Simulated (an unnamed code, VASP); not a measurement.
# La2O3: VASP beside the unnamed code, part 2 of 3

One calculation is typed for both programs; each brings its own data sets. How far apart do they land? The cell is taken from a series of runs on this material, whose earlier steps may have relaxed, scaled, displaced or heated it; both programs get it as it stands.

VASP 6.6.1 and the unnamed code.

So far: Set-up; VASP: zone-centre phonons, LDA.

## Step 2: VASP: zone-centre phonons, LDA (continued)

Level of this step: LDA; plane waves and PAW (O, La) (VASP).

Parts of OUTCAR (step 2):

```text
ion  position               nearest neighbor table
   1  0.667  0.333  0.351-   5 2.35   5 2.35   5 2.35   4 2.38
   2  0.333  0.667  0.649-   4 2.35   4 2.35   4 2.35   5 2.38
   3  0.000  0.000  0.000-   4 2.68   5 2.68   5 2.68   4 2.68   4 2.68   5 2.68
   4  0.667  0.333  0.757-   2 2.35   2 2.35   2 2.35   1 2.38   3 2.68   3 2.68   3 2.68   5 3.64
                             5 3.64   5 3.64
   5  0.333  0.667  0.243-   1 2.35   1 2.35   1 2.35   2 2.38   3 2.68   3 2.68   3 2.68   4 3.64
                             4 3.64   4 3.64

  LATTYP: Found a hexagonal cell.
 ALAT       =     3.9219376130
 C/A-ratio  =     1.4964764605

 Subroutine GETGRP returns: Found 12 space group operations
 (whereof 12 operations were pure point group operations)

The static configuration has the point symmetry D_3d.

 Found     43 irreducible k-points:

   k-points           NKPTS =     43   k-points in BZ     NKDIM =     43   number of bands    NBANDS=     26

   dimension x,y,z NGX =    32 NGY =   32 NGZ =   48
   dimension x,y,z NGXF=    64 NGYF=   64 NGZF=   96

   ENCUT  =  600.0 eV  44.10 Ry    6.64 a.u.   7.83  7.83 11.72*2*pi/ulx,y,z

   NELECT =      40.0000    total number of electrons

 k-points in reciprocal lattice and weights: Automatic mesh
   0.00000000  0.00000000  0.00000000       0.003
   0.11111111  0.00000000  0.00000000       0.019
   0.22222222  0.00000000  0.00000000       0.019
   0.33333333  0.00000000  0.00000000       0.019
   0.44444444  0.00000000  0.00000000       0.019
   0.11111111  0.11111111  0.00000000       0.019
   0.22222222  0.11111111  0.00000000       0.037
   0.33333333  0.11111111  0.00000000       0.037
   0.44444444  0.11111111  0.00000000       0.019
[...]
0.33333333  0.22222222  0.50000000       0.037
   0.33333333  0.33333333  0.50000000       0.006

 average (electrostatic) potential at core
       1 -67.8440       2 -67.8440       3 -67.3039       4 -94.4750       5 -94.4750

 Eigenvectors and eigenvalues of the dynamical matrix
 ----------------------------------------------------

   1 f  =   13.334770 THz    83.784833 2PiTHz  444.800059 cm-1    55.148154 meV
             X         Y         Z           dx          dy          dz
      1.960969  1.132166  2.060897     0.000000    0.000000    0.554404
     -0.000000  2.264332  3.808190     0.000000   -0.000000    0.554404
      0.000000  0.000000  0.000000    -0.000000   -0.000000   -0.609022
      1.960969  1.132166  4.441728    -0.000000   -0.000000   -0.084749
     -0.000000  2.264332  1.427359    -0.000000   -0.000000   -0.084749

   2 f  =   11.874855 THz    74.611917 2PiTHz  396.102539 cm-1    49.110434 meV
             X         Y         Z           dx          dy          dz
      1.960969  1.132166  2.060897     0.699743    0.000001    0.000000
     -0.000000  2.264332  3.808190    -0.699743   -0.000001   -0.000000
      0.000000  0.000000  0.000000    -0.000000   -0.000000    0.000000
      1.960969  1.132166  4.441728     0.101781    0.000000    0.000000
     -0.000000  2.264332  1.427359    -0.101781   -0.000000   -0.000000

   3 f  =   11.874855 THz    74.611917 2PiTHz  396.102539 cm-1    49.110434 meV
             X         Y         Z           dx          dy          dz
      1.960969  1.132166  2.060897     0.000001   -0.699743   -0.000000
     -0.000000  2.264332  3.808190    -0.000001    0.699743    0.000000
      0.000000  0.000000  0.000000     0.000000    0.000000   -0.000000
      1.960969  1.132166  4.441728     0.000000   -0.101781   -0.000000
     -0.000000  2.264332  1.427359    -0.000000    0.101781    0.000000

   4 f  =   11.727015 THz    73.683011 2PiTHz  391.171131 cm-1    48.499017 meV
             X         Y         Z           dx          dy          dz
      1.960969  1.132166  2.060897     0.000000    0.000000   -0.693420
     -0.000000  2.264332  3.808190    -0.000000   -0.000000    0.693420
      0.000000  0.000000  0.000000     0.000000    0.000000    0.000000
      1.960969  1.132166  4.441728     0.000000    0.000000   -0.138451
     -0.000000  2.264332  1.427359     0.000000    0.000000    0.138451

   5 f  =   11.029063 THz    69.297645 2PiTHz  367.889935 cm-1    45.612518 meV
             X         Y         Z           dx          dy          dz
      1.960969  1.132166  2.060897    -0.645206    0.000000    0.000000
     -0.000000  2.264332  3.808190    -0.645206    0.000000    0.000000
      0.000000  0.000000  0.000000     0.338287   -0.000000    0.000000
      1.960969  1.132166  4.441728     0.162756   -0.000000    0.000000
     -0.000000  2.264332  1.427359     0.162756   -0.000000    0.000000

   6 f  =   11.029063 THz    69.297645 2PiTHz  367.889935 cm-1    45.612518 meV
             X         Y         Z           dx          dy          dz
      1.960969  1.132166  2.060897    -0.000000   -0.645206    0.000000
     -0.000000  2.264332  3.808190    -0.000000   -0.645206   -0.000000
      0.000000  0.000000  0.000000     0.000000    0.338287   -0.000000
      1.960969  1.132166  4.441728     0.000000    0.162756    0.000000
     -0.000000  2.264332  1.427359     0.000000    0.162756    0.000000

   7 f  =    6.154161 THz    38.667733 2PiTHz  205.280710 cm-1    25.451553 meV
             X         Y         Z           dx          dy          dz
      1.960969  1.132166  2.060897    -0.000000   -0.000000    0.378794
     -0.000000  2.264332  3.808190    -0.000000   -0.000000    0.378794
      0.000000  0.000000  0.000000    -0.000000   -0.000000    0.761470
      1.960969  1.132166  4.441728     0.000000    0.000000   -0.258064
     -0.000000  2.264332  1.427359     0.000000    0.000000   -0.258064

   8 f  =    6.049292 THz    38.008824 2PiTHz  201.782668 cm-1    25.017851 meV
             X         Y         Z           dx          dy          dz
      1.960969  1.132166  2.060897    -0.000000    0.000000   -0.138451
     -0.000000  2.264332  3.808190    -0.000000    0.000000    0.138451
      0.000000  0.000000  0.000000    -0.000000    0.000000    0.000000
      1.960969  1.132166  4.441728     0.000000   -0.000000    0.693420
     -0.000000  2.264332  1.427359     0.000000   -0.000000   -0.693420

   9 f  =    5.960642 THz    37.451821 2PiTHz  198.825631 cm-1    24.651225 meV
             X         Y         Z           dx          dy          dz
      1.960969  1.132166  2.060897    -0.182946    0.000004    0.000000
     -0.000000  2.264332  3.808190    -0.182946    0.000004   -0.000000
      0.000000  0.000000  0.000000    -0.912822    0.000018   -0.000000
      1.960969  1.132166  4.441728     0.223403   -0.000004   -0.000000
     -0.000000  2.264332  1.427359     0.223403   -0.000004    0.000000

  10 f  =    5.960642 THz    37.451821 2PiTHz  198.825631 cm-1    24.651225 meV
             X         Y         Z           dx          dy          dz
      1.960969  1.132166  2.060897     0.000004    0.182946    0.000000
     -0.000000  2.264332  3.808190     0.000004    0.182946    0.000000
      0.000000  0.000000  0.000000     0.000018    0.912822    0.000000
      1.960969  1.132166  4.441728    -0.000004   -0.223403   -0.000000
     -0.000000  2.264332  1.427359    -0.000004   -0.223403    0.000000

  11 f  =    3.279480 THz    20.605579 2PiTHz  109.391669 cm-1    13.562832 meV
             X         Y         Z           dx          dy          dz
      1.960969  1.132166  2.060897    -0.101781    0.000004   -0.000000
     -0.000000  2.264332  3.808190     0.101781   -0.000004   -0.000000
      0.000000  0.000000  0.000000    -0.000000   -0.000000   -0.000000
      1.960969  1.132166  4.441728     0.699743   -0.000028   -0.000000
     -0.000000  2.264332  1.427359    -0.699743    0.000028   -0.000000

  12 f  =    3.279480 THz    20.605579 2PiTHz  109.391669 cm-1    13.562832 meV
             X         Y         Z           dx          dy          dz
      1.960969  1.132166  2.060897    -0.000004   -0.101781    0.000000
     -0.000000  2.264332  3.808190     0.000004    0.101781    0.000000
      0.000000  0.000000  0.000000     0.000000    0.000000    0.000000
      1.960969  1.132166  4.441728     0.000028    0.699743    0.000000
     -0.000000  2.264332  1.427359    -0.000028   -0.699743    0.000000

  13 f/i=    0.002526 THz     0.015870 2PiTHz    0.084250 cm-1     0.010446 meV
             X         Y         Z           dx          dy          dz
      1.960969  1.132166  2.060897     0.000000   -0.000000    0.221700
     -0.000000  2.264332  3.808190     0.000000   -0.000000    0.221700
      0.000000  0.000000  0.000000     0.000000   -0.000000    0.221939
      1.960969  1.132166  4.441728     0.000000   -0.000000    0.652856
     -0.000000  2.264332  1.427359     0.000000   -0.000000    0.652856

  14 f/i=    0.052689 THz     0.331056 2PiTHz    1.757522 cm-1     0.217905 meV
             X         Y         Z           dx          dy          dz
      1.960969  1.132166  2.060897     0.142370   -0.173119   -0.000000
     -0.000000  2.264332  3.808190     0.142370   -0.173119   -0.000000
      0.000000  0.000000  0.000000     0.145285   -0.176664   -0.000000
      1.960969  1.132166  4.441728     0.413404   -0.502692   -0.000000
     -0.000000  2.264332  1.427359     0.413404   -0.502692   -0.000000

  15 f/i=    0.052689 THz     0.331056 2PiTHz    1.757522 cm-1     0.217905 meV
             X         Y         Z           dx          dy          dz
      1.960969  1.132166  2.060897     0.173119    0.142370    0.000000
     -0.000000  2.264332  3.808190     0.173119    0.142370    0.000000
      0.000000  0.000000  0.000000     0.176664    0.145285    0.000000
      1.960969  1.132166  4.441728     0.502692    0.413404    0.000000
     -0.000000  2.264332  1.427359     0.502692    0.413404    0.000000

 MACROSCOPIC STATIC DIELECTRIC TENSOR IONIC CONTRIBUTION
 ------------------------------------------------------
          20.178454     0.000000    -0.000000
           0.000000    20.178454     0.000000
          -0.000000     0.000000    20.405225
 ------------------------------------------------------

 ELASTIC MODULI CONTR FROM IONIC RELAXATION (kBar)
 Direction    XX          YY          ZZ          XY          YZ          ZX
 --------------------------------------------------------------------------------
 XX        -397.3590    245.2081    -98.3929     -0.0000    185.1251      0.0000
 YY         245.2081   -397.3590    -98.3929      0.0000   -185.1251     -0.0000
 ZZ         -98.3929    -98.3929   -479.7140     -0.0000      0.0000      0.0000
 XY          -0.0000      0.0000     -0.0000   -321.2835      0.0000    190.6404
 YZ         185.1251   -185.1251      0.0000      0.0000   -120.8069     -0.0000
 ZX           0.0000     -0.0000      0.0000    190.6404     -0.0000   -125.5471
 --------------------------------------------------------------------------------

 PIEZOELECTRIC TENSOR IONIC CONTR  for field in x, y, z        (C/m^2)
          XX          YY          ZZ          XY          YZ          ZX
  --------------------------------------------------------------------------------
  x     0.00000    -0.00000     0.00000    -0.00000    -0.00000     0.00000
  y    -0.00000     0.00000    -0.00000    -0.00000     0.00000     0.00000
  z     0.00000     0.00000     0.00000     0.00000     0.00000    -0.00000
```

[end of part 2 of 3]

[Lines on the potential files, build, host, timing and source positions are cut from VASP's logs without a mark.]

[Logs are printed without paths, hosts, clocks, repeated set-up lines and the standing remarks that a program may print on its own settings, such as how far it seeks lower states.]

[Hosts, paths, dates, database ids (printed as entryN), source tags and the programs' standing remarks are cut or masked in the printed files.]

[VASP runs that did not converge can be left out without a line of their own.]
